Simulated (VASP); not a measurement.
# Hf2Hg (I4/mmm) in VASP: single point with PBEsol

Aim: the single point of Hf2Hg with PBEsol.

Everything below comes from runs of VASP 6.6.1. Logs are shortened: lines on timing, memory, paths and dates and some standing lists are left out, and cuts for length are marked.

## 1. The cell of the first run

It takes space group I4/mmm (No. 139, tetragonal). The conventional cell has a = 3.293 Å, b = 3.293 Å, c = 11.617 Å, α = 90.00°, β = 90.00°, γ = 90.00°. Within 4.0 Å of Hf (site symmetry 4mm) lie 5 Hg at 3.02 to 3.89 Å and 9 Hf at 3.05 to 3.85 Å. Within 4.0 Å of Hg (site symmetry 4/mmm) lie 10 Hf at 3.02 to 3.89 Å and 4 Hg at 3.29 Å.

## 2. Single point, PBEsol

File INCAR:

```
ALGO = Normal
EDIFF = 1E-7
ENCUT = 520
GGA = PS
ISIF = 2
ISMEAR = 0
LASPH = True
LCHARG = False
LREAL = False
LWAVE = False
NBANDS = 23
NELM = 100
PREC = Accurate
SIGMA = 0.1
```

File KPOINTS:

```
k-points
0
Gamma
  18 18 18
```

File POSCAR:

```
Hf2Hg
1.0
   -1.6463155404      1.6463155404      5.8085450956
    1.6463155404     -1.6463155404      5.8085450956
    1.6463155404      1.6463155404     -5.8085450956
Hf Hg
2 1
Direct
    0.6655172097      0.6655172097      0.0000000000
    0.3344827903      0.3344827903      0.0000000000
    0.0000000000      0.0000000000      0.0000000000
```

Potentials or basis: VASP PAW PBE potentials, release 64 (Hf_pv, Hg).

Launch:

```bash
$ cat potpaw_PBE.64/Hf_pv/POTCAR potpaw_PBE.64/Hg/POTCAR > POTCAR
$ mpirun -np 1 vasp_std > vasp.out
```

OUTCAR:

```text
EDIFF = 1E-7
   ENCUT = 520
   GGA = PS
   ISIF = 2
   ISMEAR = 0
   LASPH = True
   LREAL = False
   NELM = 100
   PREC = Accurate

 ion  position               nearest neighbor table
   1  0.666  0.666  0.000-   3 3.02   3 3.02   3 3.02   3 3.02   2 3.05   2 3.05   2 3.05   2 3.05
                             2 3.85
   2  0.334  0.334  0.000-   3 3.02   3 3.02   3 3.02   3 3.02   1 3.05   1 3.05   1 3.05   1 3.05
                             1 3.85
   3  0.000  0.000  0.000-   1 3.02   1 3.02   1 3.02   2 3.02   1 3.02   2 3.02   2 3.02   2 3.02

  LATTYP: Found a body centered tetragonal cell.
 ALAT       =     3.2926310808
 C/A-ratio  =     3.5282088719

  Lattice vectors:

 A1 = (  -1.6463155404,   1.6463155404,   5.8085450956)
 A2 = (   1.6463155404,  -1.6463155404,   5.8085450956)
 A3 = (   1.6463155404,   1.6463155404,  -5.8085450956)

Analysis of symmetry for initial positions (statically):
=====================================================================
 Subroutine PRICEL returns:
 Original cell was already a primitive cell.

 Routine SETGRP: Setting up the symmetry group for a
 body centered tetragonal supercell.

 Subroutine GETGRP returns: Found 16 space group operations
 (whereof 16 operations were pure point group operations)
 out of a pool of 16 trial point group operations.

The static configuration has the point symmetry D_4h.

Analysis of symmetry for dynamics (positions and initial velocities):
=====================================================================
 Subroutine PRICEL returns:
 Original cell was already a primitive cell.

 Routine SETGRP: Setting up the symmetry group for a
 body centered tetragonal supercell.

 Subroutine GETGRP returns: Found 16 space group operations
 (whereof 16 operations were pure point group operations)
 out of a pool of 16 trial point group operations.

The dynamic configuration has the point symmetry D_4h.

 Subroutine INISYM returns: Found 16 space group operations
 (whereof 16 operations are pure point group operations),
 and found     1 'primitive' translations

----------------------------------------------------------------------------------------

                                     Primitive cell

  volume of cell :      62.9729

  direct lattice vectors                    reciprocal lattice vectors
    -1.646315540  1.646315540  5.808545096     0.000000000  0.303708486  0.086080075
     1.646315540 -1.646315540  5.808545096     0.303708486  0.000000000  0.086080075
     1.646315540  1.646315540 -5.808545096     0.303708486  0.303708486  0.000000000

  length of vectors
     6.257787616  6.257787616  6.257787616     0.315671703  0.315671703  0.429508660

  position of ions in fractional coordinates (direct lattice)
     0.665517210  0.665517210  0.000000000
     0.334482790  0.334482790  0.000000000
     0.000000000  0.000000000  0.000000000

  ion indices of the primitive-cell ions
   primitive index   ion index
                 1           1
                 2           2
                 3           3

----------------------------------------------------------------------------------------

 KPOINTS: k-points

Automatic generation of k-mesh.
 Grid dimensions read from file:
 generate k-points for:   18   18   18

 Generating k-lattice:

  Cartesian coordinates                     Fractional coordinates (reciprocal lattice)
     0.000000000  0.016872694  0.004782226     0.055555556 -0.000000000  0.000000000
     0.016872694  0.000000000  0.004782226    -0.000000000  0.055555556  0.000000000
     0.016872694  0.016872694  0.000000000     0.000000000  0.000000000  0.055555556

  Length of vectors
     0.017537317  0.017537317  0.023861592

  Shift w.r.t. Gamma in fractional coordinates (k-lattice)
     0.000000000  0.000000000  0.000000000

 Subroutine IBZKPT returns following result:
 ===========================================

 Found    480 irreducible k-points:

 Following reciprocal coordinates:
            Coordinates               Weight
  0.000000  0.000000  0.000000      1.000000
  0.055556  0.000000 -0.000000      8.000000
  0.111111  0.000000 -0.000000      8.000000
  0.166667  0.000000 -0.000000      8.000000
  0.222222 -0.000000  0.000000      8.000000
  0.277778  0.000000 -0.000000      8.000000
[... 16 lines left out ...]
 -0.277778  0.055556  0.000000     16.000000
 -0.222222  0.055556 -0.000000     16.000000
 [... further k-points ...]
   k-points           NKPTS =    480   k-points in BZ     NKDIM =    480   number of bands    NBANDS=     23
   number of dos      NEDOS =    301   number of ions     NIONS =      3
   total plane-waves  NPLWV = 110592
   dimension x,y,z NGX =    48 NGY =   48 NGZ =   48
   dimension x,y,z NGXF=    96 NGYF=   96 NGZF=   96
   ions per type =               2   1
   NGX,Y,Z   is equivalent  to a cutoff of  12.75, 12.75, 12.75 a.u.
   NGXF,Y,Z  is equivalent  to a cutoff of  25.50, 25.50, 25.50 a.u.
 SYSTEM =  unknown system
   PREC   = accura    normal or accurate (medium, high low for compatibility)
   ISTART =      0    job   : 0-new  1-cont  2-samecut
   ICHARG =      2    charge: 1-file 2-atom 10-const
   ISPIN  =      1    spin polarized calculation?
   LNONCOLLINEAR =      F non collinear calculations
   LSORBIT =      F    spin-orbit coupling
   LASPH  =      T    aspherical Exc in radial PAW
   ENCUT  =  520.0 eV  38.22 Ry    6.18 a.u.  11.64 11.64 11.64*2*pi/ulx,y,z
   NELM   =    100;   NELMIN=  2; NELMDL= -5     # of ELM steps
   EDIFF  = 0.1E-06   stopping-criterion for ELM
   LREAL  =      F    real-space projection
   EDIFFG = 0.1E-05   stopping-criterion for IOM
   NSW    =      0    number of steps for IOM
   IBRION =     -1    ionic relax: 0-MD 1-quasi-New 2-CG
   NFREE  =      0    steps in history (QN), initial steepest desc. (CG)
   ISIF   =      2    stress and relaxation
   ISYM   =      2    0-nonsym 1-usesym 2-fastsym
   POTIM  = 0.5000    time-step for ionic-motion
   TEBEG  =    0.0;   TEEND  =   0.0 temperature during run
   PSTRESS=    0.0 pullay stress
   NELECT =      32.0000    total number of electrons
   NUPDOWN=      -1.0000    fix difference up-down
   EMIN   =  10.00;   EMAX   =-10.00  energy-range for DOS
   EFERMI =   0.00;   METHOD = LEGACY
   ISMEAR =     0;   SIGMA  =   0.10  broadening in eV -4-tet -1-fermi 0-gaus
   EFERMI_NEDOS =   21; number of points for ismear=-14 and -15
   IALGO  =     38    algorithm
   IMIX   =      4    mixing-type and parameters
     AMIX     =   0.40;   BMIX     =  1.00
     AMIX_MAG =   1.60;   BMIX_MAG =  1.00
  volume/ion in A,a.u.               =      20.99       141.65
  Fermi-wavevector in a.u.,A,eV,Ry     =   1.306392  2.468724 23.220535  1.706661
  Thomas-Fermi vector in A             =   2.437197
   LORBIT       =      0    0 simple, 1 ext, 2 COOP (PROOUT), +10 PAW based schemes
   GGA     = PS    functional components
   LHFCALC =     F    Hartree Fock is set to
   AEXX    =    0.0000 exact exchange contribution
   IVDW    =     0    specifies the selected vdW correction
   LEPSILON=     F    determine dielectric tensor
   LRPA    =     F    only Hartree local field effects (RPA)
 non-spin polarized calculation
 Gauss-broadening in eV      SIGMA  =   0.10
  energy-cutoff  :      520.00
  volume of cell :       62.97
 maximum number of plane-waves:      1722
   NGX = 23   NGY = 23   NGZ = 23

 number of electron      32.0000002 magnetization

 Free energy of the ion-electron system (eV)
  ---------------------------------------------------
  ext. energy  EPLUGINS =         0.00000000
  ---------------------------------------------------
  free energy    TOTEN  =       -22.16839960 eV

  energy without entropy =      -22.15471512  energy(sigma->0) =      -22.16155736

 E-fermi :   4.8833     XC(G=0): -11.7263

 val. band max:        4.8832587732   @ k =  -0.3889   0.3889   0.0556
 cond. band min:       4.8844495027   @ k =   0.4444   0.2778   0.0556
 fundamental gap:      0.0011907295
 Fermi energy:         4.8832677924

 k-point     1 :       0.0000    0.0000    0.0000
  band No.  band energies     occupation
      1     -26.1749      2.00000
      2     -25.8600      2.00000
      3     -25.8600      2.00000
      4     -25.7252      2.00000
      5     -25.6070      2.00000
      6     -25.6070      2.00000
[... 15 lines left out ...]
     22       7.9304      0.00000
     23       8.2346      0.00000

 k-point     2 :       0.0556    0.0000   -0.0000
  band No.  band energies     occupation
      1     -26.1732      2.00000
      2     -25.8779      2.00000
      3     -25.8573      2.00000
      4     -25.7169      2.00000
      5     -25.6157      2.00000
      6     -25.6082      2.00000
[... 15 lines left out ...]
     22       8.2492      0.00000
     23       8.4327      0.00000

 k-point     3 :       0.1111    0.0000   -0.0000
  band No.  band energies     occupation
      1     -26.1687      2.00000
      2     -25.9209      2.00000
      3     -25.8493      2.00000
      4     -25.7015      2.00000
      5     -25.6400      2.00000
      6     -25.6117      2.00000
[... 15 lines left out ...]
     22       8.7169      0.00000
     23       8.7848      0.00000

 k-point     4 :       0.1667    0.0000   -0.0000
  band No.  band energies     occupation
      1     -26.1637      2.00000
      2     -25.9758      2.00000
      3     -25.8365      2.00000
      4     -25.6895      2.00000
      5     -25.6742      2.00000
      6     -25.6176      2.00000
[... 15 lines left out ...]
     22       9.1083      0.00000
     23       9.2164      0.00000

 k-point     5 :       0.2222   -0.0000    0.0000
  band No.  band energies     occupation
      1     -26.1612      2.00000
      2     -26.0344      2.00000
      3     -25.8196      2.00000
      4     -25.7122      2.00000
      5     -25.6829      2.00000
      6     -25.6261      2.00000
[... 434 lines left out ...]
 k-point    22 :      -0.3333    0.0556    0.0000
  band No.  band energies     occupation
      1     -26.1752      2.00000
      2     -26.1355      2.00000
      3     -25.7951      2.00000
      4     -25.7648      2.00000
      5     -25.6828      2.00000
      6     -25.6573      2.00000
[... 15 lines left out ...]
     22       9.5166      0.00000
     23       9.7470      0.00000

 k-point    23 :      -0.2778    0.0556    0.0000
  band No.  band energies     occupation
      1     -26.1642      2.00000
      2     -26.0867      2.00000
      3     -25.8165      2.00000
      4     -25.7466      2.00000
      5     -25.6760      2.00000
      6     -25.6438      2.00000
[... 15 lines left out ...]
     22       9.3427      0.00000
     23       9.5809      0.00000

 k-point    24 :      -0.2222    0.0556   -0.0000
  band No.  band energies     occupation
      1     -26.1606      2.00000
      2     -26.0306      2.00000
      3     -25.8363      2.00000
      4     -25.7155      2.00000
      5     -25.6751      2.00000
      6     -25.6327      2.00000
[... 15 lines left out ...]
     22       9.0387      0.00000
     23       9.5463      0.00000

 [... further k-points ...]

------------------------ aborting loop because EDIFF is reached ----------------------------------------

  FORCE on cell =-STRESS in cart. coord.  units (eV):
  Direction    XX          YY          ZZ          XY          YZ          ZX
  --------------------------------------------------------------------------------------
  -------------------------------------------------------------------------------------
  Total       -0.1158729     -0.1158729     -0.1301656      0.0000000      0.0000000      0.0000000
  in kB       -2.9480773     -2.9480773     -3.3117179      0.0000000      0.0000000      0.0000000
  external PRESSURE =      -3.0692909 kB  Pullay stress =       0.0000000 kB

 VOLUME and BASIS-vectors are now :
 -----------------------------------------------------------------------------
  energy-cutoff  :      520.00
  volume of cell :       62.97
      direct lattice vectors                 reciprocal lattice vectors
    -1.646315540  1.646315540  5.808545096     0.000000000  0.303708486  0.086080075
     1.646315540 -1.646315540  5.808545096     0.303708486  0.000000000  0.086080075
     1.646315540  1.646315540 -5.808545096     0.303708486  0.303708486  0.000000000

 POSITION                                       TOTAL-FORCE (eV/Angst)
 -----------------------------------------------------------------------------------
      0.00000      0.00000      7.73137        -0.000000     -0.000000      0.021657
      0.00000      0.00000      3.88572        -0.000000     -0.000000     -0.021657
      0.00000      0.00000      0.00000         0.000000      0.000000      0.000000
 -----------------------------------------------------------------------------------
    total drift:                                0.000000      0.000000      0.000000

  FREE ENERGIE OF THE ION-ELECTRON SYSTEM (eV)
  ---------------------------------------------------
  free  energy   TOTEN  =       -22.1683995992 eV

  energy  without entropy=      -22.1547151156  energy(sigma->0) =      -22.16155736
```

It took 30 min on 1 thread of Intel Xeon Platinum 8488C (Sapphire Rapids), shared host; peak memory 0.83 GiB.

Results:

```yaml
Free_energy: -22.1684 eV
Pressure: -0.3 GPa
Largest_force: 0.022 eV/Å
Band_gap_on_the_k_mesh: zero (bands 16 and 17 overlap by 1.30 eV)
```

Forces in eV/Å, atoms in the order of the input:
```
Hf   0.000  0.000  0.022
Hf   0.000  0.000 -0.022
Hg   0.000  0.000  0.000
```

Caveat: the PAW data sets were made with another functional, which shifts forces and pressure a little; spin-orbit coupling is left out, which moves the levels of the heavy elements.
